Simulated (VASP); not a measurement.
# A VASP study of Ruthenium (PBEsol): structure first, properties next

What structure and properties does PBEsol give Ruthenium, and how near are they to the measured ones? The steps: full relaxation (PBEsol), second relaxation, density, ELF and potential (PBEsol), bands along the symmetry lines (PBEsol), total and projected DOS (PBEsol), zone-centre phonons (PBEsol) and field gradients at the nuclei (PBEsol). Left out of this account: 1 further run (vcrelax: a spoilt try). The start is a cell from a database of measured crystal structures.

Calculated with VASP 6.6.1; PBEsol; plane waves and PAW (Ru_pv).

**What experiment says.**

“A solution for 4-propylguaiacol hydrodeoxygenation without ring saturation” (2024, pmc:11283461) quotes from earlier work for Ru, hexagonal close-packed (bulk Ru, literature reference value): lattice constant a (a = b of bulk hcp Ru, quoted experimental value) 2.706 Å [Quoted literature experimental value in the paper's computational methods; no source or …].

This is a report of a sequence of runs, with most program output left out.

## Step 1: Starting point

Before any relaxation, the start is as follows. Symmetry: P6_3/mmc, No. 194, hexagonal system. Conventional cell: a = 2.706 Å, b = 2.706 Å, c = 4.282 Å, α = 90.00°, β = 90.00°, γ = 120.00°. Nearest to Ru lie 12 Ru at 2.65 to 2.71 Å.

Structure file:

```
Ru
1.0
     2.70580    0.00000    0.00000
    -1.35290    2.34329    0.00000
     0.00000    0.00000    4.28190
Ru
2
Direct
  0.33333 0.66667 0.25000
  0.66667 0.33333 0.75000
```

## Step 2: Full relaxation (PBEsol)

Properties are meant for the cell that this level of theory prefers, so cell and atoms are relaxed first (ISIF = 3) until forces and stress are small; EDIFFG sets the threshold. PBEsol restores the gradient expansion of exchange and is tuned for the cells of solids.

The input, INCAR:

```
SYSTEM = Ru
PREC = Accurate
ENCUT = 400
EDIFF = 1E-06
NELM = 100
ISMEAR = 1
SIGMA = 0.2
LREAL = .FALSE.
ALGO = Normal
GGA = PS
NBANDS = 20
LASPH = .TRUE.
LORBIT = 11
LWAVE = .FALSE.
LCHARG = .FALSE.
KPAR = 2
IBRION = 2
NSW = 60
ISIF = 3
EDIFFG = -0.01
```

The input, POSCAR:

```
Ru
1.0
    2.7058000000      0.0000000000      0.0000000000
   -1.3529000000      2.3432915376      0.0000000000
    0.0000000000      0.0000000000      4.2819000000
Ru
2
Direct
    0.3333333333      0.6666666667      0.2500000000
    0.6666666667      0.3333333333      0.7500000000
```

The input, KPOINTS:

```
Automatic mesh
0
Gamma
9 9 5
0 0 0
```

PAW data sets: Ru_pv (PBE family, release 64).

Run with:

```bash
$ mpirun -np 2 vasp_std
```

Wall time 11 s (2 MPI ranks of Intel Xeon 6975P-C (Granite Rapids), shared host); peak memory 0.25 GiB; 20 s of CPU time.

The k-mesh is coarse for a metal. The PAW data sets were made with PBE, which is usual practice but a small mismatch for other functionals. The run keeps the 24 symmetry operations of its start, so it cannot find a distortion of lower symmetry.

Step by step:

| step | energy less that of the first step (eV) | largest force (eV/Å) | pressure (GPa) | volume (Å³) |
| --- | --- | --- | --- | --- |
| 1 | 0.0000 | 0.0000 | -7.47 | 27.15 |
| 2 | 0.1478 | 0.0000 | 30.29 | 24.74 |
| 3 | -0.0139 | 0.0000 | -0.26 | 26.58 |
| 4 | -0.0139 | 0.0000 | 0.01 | 26.56 |
| 5 | -0.0139 | 0.0000 | -0.02 | 26.56 |
| 6 | -0.0139 | 0.0000 | 0.01 | 26.56 |

| conventional cell, symmetrised | before | after | change |
| --- | --- | --- | --- |
| a (Å) | 2.706 | 2.686 | -0.7 % |
| b (Å) | 2.706 | 2.686 | -0.7 % |
| c (Å) | 4.282 | 4.251 | -0.7 % |
| volume (Å³/atom) | 13.57 | 13.28 | -2.2 % |

The relaxed structure:

```cif
data_structure
_symmetry_space_group_name_H-M 'P 1'
_symmetry_Int_Tables_number 1
_cell_length_a 2.6861
_cell_length_b 2.6861
_cell_length_c 4.2511
_cell_angle_alpha 90.000
_cell_angle_beta 90.000
_cell_angle_gamma 120.000
_cell_volume 26.56
loop_
_atom_site_label
_atom_site_type_symbol
_atom_site_fract_x
_atom_site_fract_y
_atom_site_fract_z
_atom_site_occupancy
Ru1 Ru 0.33333 0.66667 0.25000 1
Ru2 Ru 0.66667 0.33333 0.75000 1
```

Numbers from this step:

```yaml
electrons: 28
bands: 20
irreducible_k_points: 36
symmetry_operations: 24
free_energy_toten: -20.37 eV
energy_at_zero_smearing: -20.37 eV
fermi_energy: 13.21 eV
pressure: 0.008213 GPa
metallic: yes
scf_cycles_over_all_ionic_steps: 40
```

It ends with forces that vanish by symmetry and a pressure of 0.01 GPa. The volume lies -2.2 % from that of the database's start, which holds the thermal and zero-point expansion of its experiment.

## Step 3: Second relaxation

The basis stayed that of the start cell while the cell moved. A rerun from the cell reached resets it; the error of the finite cutoff stays. The mesh changes with the cell too.

INCAR is that of step 2.

The input, POSCAR:

```
Ru
1.0
    2.6861379679      0.0000000000      0.0000000000
   -1.3430689839      2.3262637183      0.0000000000
    0.0000000000      0.0000000000      4.2511207925
Ru
2
Direct
    0.3333333333      0.6666666667      0.2500000000
    0.6666666667      0.3333333333      0.7500000000
```

The input, KPOINTS:

```
Automatic mesh
0
Gamma
10 10 5
0 0 0
```

Run with:

```bash
$ mpirun -np 2 vasp_std
```

It took 13 s on 2 MPI ranks; peak memory 0.26 GiB; 23 s of CPU time.

The steps of the relaxation:

| step | energy less that of the first step (eV) | largest force (eV/Å) | pressure (GPa) | volume (Å³) |
| --- | --- | --- | --- | --- |
| 1 | 0.0000 | 0.0000 | 0.20 | 26.56 |
| 2 | -0.0005 | 0.0000 | -0.39 | 26.63 |
| 3 | -0.0025 | 0.0000 | -0.16 | 26.60 |
| 4 | -0.0025 | 0.0000 | -0.16 | 26.60 |
| 5 | -0.0025 | 0.0000 | 0.46 | 26.55 |
| 6 | -0.0025 | 0.0000 | -0.01 | 26.58 |

| conventional cell, symmetrised | before | after | change |
| --- | --- | --- | --- |
| a (Å) | 2.686 | 2.696 | +0.4 % |
| b (Å) | 2.686 | 2.696 | +0.4 % |
| c (Å) | 4.251 | 4.224 | -0.6 % |
| volume (Å³/atom) | 13.28 | 13.29 | +0.1 % |

Final coordinates:

```xyz
2
Lattice="2.6959 0.0000 0.0000 -1.3479 2.3347 0.0000 0.0000 0.0000 4.2238" Properties=species:S:1:pos:R:3 pbc="T T T"
Ru    0.0000    1.5565    1.0560
Ru    1.3479    0.7782    3.1679
```

Numbers from this step:

| Property | Result |
| --- | --- |
| irreducible k-points | 42 |
| free energy (TOTEN) | -20.33 eV |
| energy at zero smearing | -20.33 eV |
| Fermi energy | 13.15 eV |
| pressure | -0.01186 GPa |
| SCF cycles over all ionic steps | 37 |

It ends with forces that vanish by symmetry and a pressure of -0.01 GPa. The volume moved by only 0.08 %, so the volume is settled.

## Step 4: Density, ELF and potential (PBEsol)

The relaxed cell gets a fresh self-consistent run, on a basis set for its own volume, to fix the density and to check the remaining stress.

INCAR: that of step 3 with these lines changed.

```diff
@@ -14,7 +14,5 @@
 LWAVE = .FALSE.
-LCHARG = .FALSE.
-KPAR = 2
-IBRION = 2
-NSW = 60
-ISIF = 3
-EDIFFG = -0.01
+LCHARG = .TRUE.
+ISIF = 2
+LELF = .TRUE.
+LVHAR = .TRUE.
```

The input, POSCAR:

```
Ru
1.0
    2.6958523929      0.0000000000      0.0000000000
   -1.3479261964      2.3346766571      0.0000000000
    0.0000000000      0.0000000000      4.2238399790
Ru
2
Direct
    0.3333333333      0.6666666667      0.2500000000
    0.6666666667      0.3333333333      0.7500000000
```

The input, KPOINTS:

```
Automatic mesh
0
Gamma
9 9 5
0 0 0
```

Run with:

```bash
$ mpirun -np 2 vasp_std
```

Wall time 4 s (2 MPI ranks); peak memory 0.21 GiB; 6.4 s of CPU time.

This step gave:

```yaml
scf_cycles: 12
irreducible_k_points: 36
free_energy_toten: -20.37 eV
energy_at_zero_smearing: -20.36 eV
fermi_energy: 13.19 eV
pressure: -0.2601 GPa
```

Valence electrons inside each PAW sphere by angular momentum. Sphere charges, by row:

| atom | s (e) | p (e) | d (e) | tot (e) |
| --- | --- | --- | --- | --- |
| Ru1 | 0.412 | 6.334 | 5.963 | 12.71 |
| Ru2 | 0.412 | 6.334 | 5.963 | 12.71 |

ELF in the ac plane at fractional y = 0.333, with atoms of Ru within 0.2 Å of it. It is the smooth field of the valence electrons, not physical close to the nuclei.

Values, 21 rows by 14 columns, each cell a mean:
```
0.28 0.30 0.30 0.30 0.29 0.27 0.27 0.29 0.31 0.32 0.32 0.30 0.28 0.26
0.25 0.27 0.31 0.30 0.26 0.26 0.31 0.38 0.42 0.43 0.43 0.41 0.36 0.29
0.26 0.26 0.30 0.29 0.25 0.29 0.39 0.45 0.41 0.34 0.35 0.43 0.44 0.35
0.30 0.26 0.30 0.29 0.26 0.33 0.44 0.41 0.21 0.08 0.10 0.27 0.44 0.41
0.32 0.27 0.31 0.29 0.27 0.35 0.45 0.34 0.07 0.00 0.01 0.15 0.40 0.43
0.31 0.26 0.30 0.29 0.27 0.34 0.44 0.36 0.12 0.03 0.04 0.19 0.42 0.42
0.28 0.26 0.30 0.29 0.25 0.31 0.42 0.43 0.30 0.18 0.21 0.35 0.44 0.38
0.26 0.26 0.30 0.29 0.25 0.27 0.35 0.43 0.43 0.40 0.41 0.43 0.41 0.32
0.26 0.28 0.31 0.30 0.27 0.26 0.29 0.34 0.38 0.39 0.38 0.36 0.32 0.27
0.29 0.29 0.28 0.28 0.29 0.28 0.28 0.27 0.28 0.28 0.28 0.28 0.27 0.28
0.29 0.26 0.24 0.25 0.27 0.30 0.30 0.29 0.27 0.25 0.26 0.27 0.29 0.30
0.26 0.24 0.23 0.23 0.25 0.27 0.30 0.31 0.31 0.30 0.30 0.31 0.31 0.29
0.25 0.26 0.27 0.27 0.26 0.26 0.28 0.30 0.32 0.33 0.33 0.32 0.29 0.26
0.28 0.31 0.33 0.33 0.31 0.28 0.26 0.27 0.30 0.32 0.32 0.29 0.26 0.25
0.31 0.35 0.38 0.37 0.35 0.30 0.26 0.25 0.28 0.30 0.30 0.27 0.25 0.26
0.31 0.37 0.39 0.39 0.36 0.31 0.26 0.25 0.27 0.30 0.30 0.27 0.24 0.26
0.30 0.34 0.36 0.36 0.33 0.29 0.26 0.26 0.28 0.31 0.31 0.28 0.25 0.26
0.26 0.29 0.30 0.30 0.29 0.27 0.26 0.28 0.31 0.33 0.33 0.31 0.27 0.25
0.25 0.24 0.24 0.24 0.25 0.26 0.29 0.31 0.33 0.33 0.33 0.33 0.31 0.27
0.27 0.24 0.22 0.23 0.25 0.29 0.31 0.31 0.29 0.28 0.28 0.30 0.32 0.31
0.30 0.28 0.26 0.26 0.29 0.30 0.29 0.27 0.25 0.24 0.24 0.25 0.27 0.30
```
Columns run along a (2.7 Å), rows up along c (4.2 Å). Atoms in or near the plane, at fractional coordinates: Ru at (0.67, 0.75).

Valence density in the ac plane at fractional y = 0.333, with atoms of Ru within 0.2 Å of it. It is the smooth field of the valence electrons, not physical close to the nuclei.

Values in e/Å³, 21 rows by 14 columns, each cell a mean:
```
0.4 0.3 0.3 0.3 0.3 0.4 0.6 0.8 1.1 1.2 1.2 1.0 0.7 0.5
0.5 0.4 0.3 0.3 0.4 0.6 1.0 1.7 2.6 3.1 2.9 2.3 1.4 0.8
0.7 0.4 0.3 0.4 0.5 0.8 1.8 3.3 4.8 5.6 5.4 4.4 2.8 1.4
0.9 0.5 0.4 0.4 0.6 1.2 2.7 4.9 6.7 7.4 7.2 6.2 4.1 2.1
1.0 0.5 0.4 0.4 0.6 1.4 3.2 5.7 7.4 7.9 7.9 6.9 4.9 2.5
1.0 0.5 0.4 0.4 0.6 1.3 3.0 5.4 7.1 7.8 7.6 6.7 4.6 2.3
0.8 0.5 0.4 0.4 0.5 1.0 2.3 4.2 5.9 6.6 6.5 5.4 3.5 1.8
0.6 0.4 0.3 0.3 0.4 0.7 1.4 2.5 3.8 4.4 4.3 3.4 2.1 1.1
0.4 0.3 0.3 0.3 0.4 0.5 0.7 1.2 1.8 2.1 2.1 1.6 1.0 0.6
0.4 0.3 0.3 0.3 0.3 0.4 0.5 0.6 0.8 0.9 0.9 0.7 0.6 0.4
0.4 0.4 0.4 0.4 0.4 0.4 0.4 0.4 0.5 0.5 0.5 0.4 0.4 0.4
0.4 0.5 0.5 0.5 0.5 0.4 0.4 0.4 0.4 0.4 0.4 0.4 0.4 0.4
0.6 0.7 0.8 0.8 0.7 0.5 0.4 0.4 0.3 0.3 0.3 0.3 0.4 0.5
0.8 1.1 1.3 1.3 1.0 0.7 0.5 0.4 0.3 0.3 0.3 0.3 0.4 0.5
1.0 1.4 1.7 1.7 1.3 0.9 0.6 0.4 0.3 0.3 0.3 0.4 0.4 0.6
1.0 1.5 1.8 1.8 1.4 0.9 0.6 0.4 0.3 0.3 0.3 0.4 0.5 0.6
0.9 1.3 1.5 1.5 1.2 0.8 0.6 0.4 0.3 0.3 0.3 0.4 0.4 0.6
0.7 0.9 1.0 1.0 0.9 0.6 0.5 0.4 0.3 0.3 0.3 0.3 0.4 0.5
0.5 0.6 0.6 0.6 0.6 0.5 0.4 0.4 0.3 0.3 0.3 0.3 0.4 0.4
0.4 0.4 0.4 0.4 0.4 0.4 0.4 0.4 0.4 0.4 0.4 0.4 0.4 0.4
0.4 0.3 0.3 0.3 0.3 0.4 0.4 0.5 0.5 0.5 0.5 0.5 0.4 0.4
```
Columns run along a (2.7 Å), rows up along c (4.2 Å). Atoms in or near the plane, at fractional coordinates: Ru at (0.67, 0.75).

Electrostatic potential energy in the ac plane at fractional y = 0.333, with atoms of Ru within 0.2 Å of it. With pseudopotentials it is smooth inside the atoms' cores, unlike the true potential.

Values in eV, 21 rows by 14 columns, each cell a mean:
```
 -1  -1   0   0  -1  -2  -9 -18 -24 -28 -27 -22 -15  -6
 -6  -1   0   0  -2  -9 -22 -33 -41 -45 -44 -39 -30 -18
-14  -3  -1  -1  -5 -19 -34 -47 -55 -58 -58 -53 -43 -29
-20  -5  -2  -2  -9 -26 -42 -55 -63 -65 -65 -61 -51 -37
-24  -7  -2  -2 -12 -30 -46 -59 -65 -65 -65 -64 -55 -41
-22  -7  -2  -2 -11 -28 -45 -58 -64 -65 -65 -63 -54 -40
-17  -4  -1  -1  -8 -23 -39 -52 -60 -63 -62 -57 -48 -34
-10  -2  -1  -1  -3 -14 -29 -41 -49 -53 -52 -47 -37 -24
 -3  -1   0   0  -1  -6 -16 -26 -33 -37 -36 -31 -23 -12
 -1  -1   0   0  -1  -2  -5 -11 -16 -19 -18 -15  -9  -4
 -1  -1  -2  -2  -2  -1  -2  -3  -4  -5  -5  -3  -2  -2
 -3  -6  -8  -8  -6  -3  -2  -1  -1   0   0  -1  -1  -2
-10 -15 -18 -18 -14  -8  -3  -1   0   0   0   0  -1  -4
-17 -24 -27 -27 -22 -15  -7  -2   0   0   0  -1  -2  -8
-22 -29 -33 -32 -28 -20 -10  -3  -1   0   0  -1  -3 -12
-23 -31 -34 -34 -29 -21 -11  -3  -1   0   0  -1  -4 -13
-21 -28 -31 -30 -26 -18  -9  -2   0   0   0  -1  -3 -11
-14 -20 -24 -23 -19 -12  -5  -1   0   0   0   0  -1  -6
 -6 -11 -13 -13 -10  -5  -2  -1   0   0   0  -1  -1  -2
 -2  -3  -4  -4  -3  -2  -2  -1  -1  -1  -1  -1  -1  -2
 -1  -1   0  -1  -1  -1  -2  -4  -7  -9  -8  -6  -3  -2
```
Columns run along a (2.7 Å; values clipped at the 3rd and 97th percentile), rows up along c (4.2 Å). Atoms in or near the plane, at fractional coordinates: Ru at (0.67, 0.75).

In this run the pressure is -0.26 GPa, with stress components up to 3.21 GPa and forces up to 0.000 eV/Å, so either the cell is not fully relaxed at these settings or the loop stopped before the stress settled.

## Step 5: Bands along the symmetry lines (PBEsol)

Levels along the symmetry lines show where the bands peak and cross; KPOINTS_OPT computes them in the converged potential.

The input, INCAR:

```
SYSTEM = Ru
PREC = Accurate
ENCUT = 400
EDIFF = 1E-06
NELM = 100
ISMEAR = 1
SIGMA = 0.2
LREAL = .FALSE.
ALGO = Normal
GGA = PS
NBANDS = 26
LASPH = .TRUE.
LORBIT = 11
LWAVE = .FALSE.
LCHARG = .FALSE.
KPAR = 2
```

POSCAR is that of step 4.

KPOINTS is that of step 4.

The input, KPOINTS_OPT:

```
Line mode
16
Line-mode
Reciprocal
  0.00000000   0.00000000   0.00000000 GAMMA
  0.50000000   0.00000000   0.00000000 M

  0.50000000   0.00000000   0.00000000 M
  0.33333333   0.33333333   0.00000000 K

  0.33333333   0.33333333   0.00000000 K
  0.00000000   0.00000000   0.00000000 GAMMA

  0.00000000   0.00000000   0.00000000 GAMMA
  0.00000000   0.00000000   0.50000000 A

  0.00000000   0.00000000   0.50000000 A
  0.50000000   0.00000000   0.50000000 L

  0.50000000   0.00000000   0.50000000 L
  0.33333333   0.33333333   0.50000000 H

  0.33333333   0.33333333   0.50000000 H
  0.00000000   0.00000000   0.50000000 A

  0.50000000   0.00000000   0.50000000 L
  0.50000000   0.00000000   0.00000000 M

  0.33333333   0.33333333   0.00000000 K
  0.33333333   0.33333333   0.50000000 H
```

Run with:

```bash
$ mpirun -np 2 vasp_std
```

The job ended after 9.8 s (2 MPI ranks; peak memory 0.26 GiB; 17 s of CPU time).

Spin-orbit coupling is off here; it would split degenerate levels.

Numbers from this step:

```yaml
bands: 26
pressure: -0.2085 GPa
```

Electronic bands along the path, in eV, zero at the Fermi level; # counts the bands kept:

| point | #5 | #6 | #7 | #8 | #9 | #10 | #11 | #12 |
| --- | --- | --- | --- | --- | --- | --- | --- | --- |
| Γ | -2.51 | -2.08 | -2.08 | -1.61 | -1.61 | 1.13 | 1.13 | 1.28 |
| 0.47 of the way | -2.55 | -2.50 | -1.58 | -1.25 | -0.91 | -0.66 | 1.64 | 7.09 |
| M | -2.18 | -2.00 | -1.62 | 1.32 | 1.77 | 1.95 | 4.05 | 6.11 |
| 0.47 of the way | -2.85 | -2.40 | -1.53 | 1.17 | 1.44 | 1.71 | 4.82 | 6.61 |
| K | -3.02 | -3.02 | -1.18 | 0.98 | 0.98 | 1.49 | 6.96 | 7.14 |
| 0.53 of the way | -2.95 | -2.52 | -1.53 | -1.12 | -0.54 | 0.28 | 1.59 | 8.13 |
| Γ | -2.51 | -2.08 | -2.08 | -1.61 | -1.61 | 1.13 | 1.13 | 1.28 |
| 0.47 of the way | -2.80 | -2.42 | -2.42 | -0.86 | -0.86 | -0.42 | 1.13 | 1.13 |
| A | -3.01 | -3.01 | -2.85 | -2.85 | 0.48 | 0.48 | 0.48 | 0.48 |
| 0.53 of the way | -2.34 | -2.34 | -1.70 | -1.70 | 0.50 | 0.50 | 1.82 | 1.82 |
| L | -1.23 | -1.23 | 0.34 | 0.34 | 1.60 | 1.60 | 3.34 | 3.34 |
| 0.53 of the way | -2.46 | -2.46 | -0.68 | -0.68 | 1.36 | 1.36 | 5.87 | 5.87 |
| H | -2.91 | -2.91 | -1.33 | -1.33 | 1.15 | 1.15 | 8.45 | 8.45 |
| 0.47 of the way | -3.33 | -3.33 | -1.60 | -1.60 | 1.20 | 1.20 | 2.32 | 2.32 |
| A | -3.01 | -3.01 | -2.85 | -2.85 | 0.48 | 0.48 | 0.48 | 0.48 |
| jump to L | -1.23 | -1.23 | 0.34 | 0.34 | 1.60 | 1.60 | 3.34 | 3.34 |
| 0.47 of the way | -2.67 | -1.49 | 0.59 | 0.86 | 1.50 | 1.71 | 2.75 | 5.26 |
| M | -2.18 | -2.00 | -1.62 | 1.32 | 1.77 | 1.95 | 4.05 | 6.11 |
| jump to K | -3.02 | -3.02 | -1.18 | 0.98 | 0.98 | 1.49 | 6.96 | 7.14 |
| 0.53 of the way | -2.97 | -2.97 | -1.38 | -0.01 | 1.10 | 1.10 | 7.71 | 7.71 |
| H | -2.91 | -2.91 | -1.33 | -1.33 | 1.15 | 1.15 | 8.45 | 8.45 |

There is no gap at this level.

## Step 6: Total and projected DOS (PBEsol)

Here the states are counted by energy and projected on the atoms. The mesh is finer than in the run before.

INCAR: that of step 5 with these lines changed.

```diff
@@ -5,3 +5,3 @@
 NELM = 100
-ISMEAR = 1
+ISMEAR = -5
 SIGMA = 0.2
@@ -16 +16,2 @@
 KPAR = 2
+NEDOS = 2001
```

POSCAR is that of step 5.

The input, KPOINTS:

```
Automatic mesh
0
Gamma
14 14 8
0 0 0
```

Run with:

```bash
$ mpirun -np 2 vasp_std
```

Elapsed: 12 s, on 2 MPI ranks; peak memory 0.31 GiB.

With tetrahedra the forces and stress of a metal are not exact derivatives of the energy.

This step gave:

```yaml
irreducible_k_points: 120
free_energy_toten: -20.34 eV
fermi_energy: 13.10 eV
pressure: -0.01996 GPa
dos_at_the_fermi_level: 1.578 states/eV/cell
```

(Continued in part 2 of 2.)

[Lines on the potential files, build, host, timing and source positions are cut from VASP's logs without a mark.]

[Logs are printed without paths, hosts, clocks, repeated set-up lines and the standing remarks that a program may print on its own settings, such as how far it seeks lower states.]

[Hosts, paths, dates, database ids (printed as entryN), source tags and the programs' standing remarks are cut or masked in the printed files.]

[A measured line is paired with the nearest computed mode of its activity, which favours agreement.]

[In band tables of VASP the shares of atoms and orbitals are scaled to a sum of 1 inside the atoms' spheres.]
